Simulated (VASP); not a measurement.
# A VASP study of NbC (Niobocarbide) (PBEsol + D3(BJ)): structure first, properties next, part 2 of 2

Wanted: the relaxed cell of NbC (Niobocarbide) and its properties. The start is a cell from a database of measured crystal structures.

VASP 6.6.1; PBEsol with D3(BJ); plane waves and PAW (Nb_sv, C).

Still holding for the runs below: This run has no spin polarisation. Its electron count is odd, so without a moment it is a metal by construction. The k-mesh is coarse for a metal.

So far. Step 9 (Volume scan with PBEsol + D3(BJ) (run 2)): The run ends at a pressure of 14.84 GPa.

## (10) Volume scan with PBEsol + D3(BJ) (run 3)

Contents of INCAR:

```
SYSTEM = NbC
PREC = Accurate
ENCUT = 520
EDIFF = 1E-06
NELM = 100
ISMEAR = 0
SIGMA = 0.05
LREAL = .FALSE.
ALGO = Normal
GGA = PS
IVDW = 12
NBANDS = 14
LASPH = .TRUE.
LORBIT = 11
LWAVE = .FALSE.
LCHARG = .FALSE.
KPAR = 2
ISIF = 2
```

Contents of POSCAR:

```
NbC
1.0
    0.0000000000      2.1933557266      2.1933557266
    2.1933557266      0.0000000000      2.1933557266
    2.1933557266      2.1933557266      0.0000000000
Nb C
1 1
Direct
    0.0000000000      0.0000000000      0.0000000000
    0.5000000000      0.5000000000      0.5000000000
```

Contents of KPOINTS:

```
Automatic mesh
0
Gamma
9 9 9
0 0 0
```

The projector-augmented-wave data sets are Nb_sv and C (PBE family, release 64).

Launch:

```bash
$ mpirun -np 2 vasp_std
```

It took 3.2 s on 2 MPI ranks of Intel Xeon 6975P-C (Granite Rapids), shared host; peak memory 0.27 GiB; 5.2 s of CPU time.

The pressure falls from 14.84 to 7.01 GPa.

The run ends at a pressure of 7.01 GPa.

## (11) Volume scan with PBEsol + D3(BJ) (run 4)

INCAR is that of step 10.

Contents of POSCAR:

```
NbC
1.0
    0.0000000000      2.2081761473      2.2081761473
    2.2081761473      0.0000000000      2.2081761473
    2.2081761473      2.2081761473      0.0000000000
Nb C
1 1
Direct
    0.0000000000      0.0000000000      0.0000000000
    0.5000000000      0.5000000000      0.5000000000
```

KPOINTS is that of step 10.

Launch:

```bash
$ mpirun -np 2 vasp_std
```

The job ended after 3.2 s (2 MPI ranks; peak memory 0.28 GiB; 5.1 s of CPU time).

The pressure falls from 7.01 to -0.06 GPa, so it vanishes between these two volumes.

## (12) Volume scan with PBEsol + D3(BJ) (run 5)

INCAR is that of step 11.

Contents of POSCAR:

```
NbC
1.0
    0.0000000000      2.2228002566      2.2228002566
    2.2228002566      0.0000000000      2.2228002566
    2.2228002566      2.2228002566      0.0000000000
Nb C
1 1
Direct
    0.0000000000      0.0000000000      0.0000000000
    0.5000000000      0.5000000000      0.5000000000
```

KPOINTS is that of step 11.

Launch:

```bash
$ mpirun -np 2 vasp_std
```

Wall time 3.2 s (2 MPI ranks); peak memory 0.28 GiB; 5.2 s of CPU time.

The pressure falls from -0.06 to -6.44 GPa.

The run ends at a pressure of -6.44 GPa.

## (13) Volume scan with PBEsol + D3(BJ) (run 6)

INCAR is that of step 12.

Contents of POSCAR:

```
NbC
1.0
    0.0000000000      2.2372344289      2.2372344289
    2.2372344289      0.0000000000      2.2372344289
    2.2372344289      2.2372344289      0.0000000000
Nb C
1 1
Direct
    0.0000000000      0.0000000000      0.0000000000
    0.5000000000      0.5000000000      0.5000000000
```

KPOINTS is that of step 12.

Launch:

```bash
$ mpirun -np 2 vasp_std
```

The job ended after 3 s (2 MPI ranks; peak memory 0.28 GiB).

The pressure falls from -6.44 to -12.19 GPa.

The run ends at a pressure of -12.19 GPa.

## (14) Volume scan with PBEsol + D3(BJ) (run 7)

A prediction first. A parabola through the 6 pressures of evenly scaled cells so far, P = -0.08 -336.8 t +720 t² GPa with t = ln(V/V₁) and V₁ the volume at scale 1, gives -17.25 GPa at t = +0.0583.

INCAR is that of step 13.

Contents of POSCAR:

```
NbC
1.0
    0.0000000000      2.2514847140      2.2514847140
    2.2514847140      0.0000000000      2.2514847140
    2.2514847140      2.2514847140      0.0000000000
Nb C
1 1
Direct
    0.0000000000      0.0000000000      0.0000000000
    0.5000000000      0.5000000000      0.5000000000
```

KPOINTS is that of step 13.

Launch:

```bash
$ mpirun -np 2 vasp_std
```

The job ended after 3 s (2 MPI ranks; peak memory 0.28 GiB).

The pressure falls from -12.19 to -17.42 GPa. The parabola predicted -17.25 GPa, +0.16 GPa off.

## (15) The series together

Times are for 2 MPI ranks of Intel Xeon 6975P-C (Granite Rapids), shared host. Results by setting:

```csv
no.,volume scale,energy above the lowest point (meV/atom),pressure (GPa),time,memory (GiB)
1,0.94,45.38,23.54,3.2 s,0.28
2,0.96,19.53,14.84,3 s,0.27
3,0.98,4.77,7.011,3.2 s,0.27
4,1,0,-0.05884,3.2 s,0.28
5,1.02,4.28,-6.440,3.2 s,0.28
6,1.04,16.69,-12.19,3 s,0.28
7,1.06,36.42,-17.42,3 s,0.28
```

## (16) Fit for PBEsol + D3(BJ)

This step: Birch-Murnaghan fit, PBEsol with D3(BJ); plane waves and PAW (VASP 6.6.1).

No new run; the numbers come from the runs before.

This step gave:

| Quantity | Value |
| --- | --- |
| pressure derivative of the bulk modulus | 4.161 |
| r.m.s. error of the fit | 6.26e-6 eV/atom |
| minimum inside the sampled range | yes |
| bulk modulus | 335.0 GPa |
| equilibrium volume of the fit | 10.77 Å³/atom |

Energy above the fitted minimum against volume:

```
volume (Å³/atom)  energy above the fitted minimum (eV/atom)
          10.121                                     0.0454
          10.336                                     0.0195
          10.552                                    0.00476
          10.767                                    -1.2e-5
          10.982                                    0.00427
          11.198                                     0.0167
          11.413                                     0.0364
```

The fitted volume lies +0.02 % from the relaxed one.

## (17) Outcome

| Item | Value |
| --- | --- |
| relaxed volume | 10.77 Å³/atom |
| relaxed conventional cell a, b, c | 4.416, 4.416, 4.416 Å |
| space group after relaxing, within 0.02 Å | Fm-3m (No. 225) |
| band gap | none, a metal |
| DOS at the Fermi level | 0.705 states/eV/cell |
| highest zone-centre mode | 567 cm⁻¹ |
| bulk modulus from the fit | 335 GPa |
| volume from the fit | 10.8 Å³/atom |

With PBEsol + D3(BJ), NbC (Niobocarbide) relaxes to 10.77 Å³/atom in space group Fm-3m (held by the symmetry of the run), comes out as a metal and has a bulk modulus of 335 GPa. Against the listed cell the volume lies -3.5 %. Band structure (PBEsol + D3(BJ)): Of the bands kept, 3 cross the Fermi level on this path. Zone-centre phonons (PBEsol + D3(BJ)): The highest mode in this list at Γ, 566.7 cm⁻¹, is mostly motion of C (89 % of the kinetic energy). Spin-orbit coupling is left out; it would split some degenerate bands. The k-sampling is coarse for a metal, so the Fermi level, pressures and the shape of the cell carry errors. With an odd electron count and no spin the cell is a metal by construction. Modes at Γ alone can't show that the crystal is stable at other wave vectors. No search among competing phases was made, and a listed structure need not be the one stable at ambient conditions. All values are for a static lattice at zero temperature.

[Lines on the potential files, build, host, timing and source positions are cut from VASP's logs without a mark.]

[Logs are printed without paths, hosts, clocks, repeated set-up lines and the standing remarks that a program may print on its own settings, such as how far it seeks lower states.]

[Hosts, paths, dates, database ids (printed as entryN), source tags and the programs' standing remarks are cut or masked in the printed files.]

[A measured line is paired with the nearest computed mode of its activity, which favours agreement.]

[In band tables of VASP the shares of atoms and orbitals are scaled to a sum of 1 inside the atoms' spheres.]
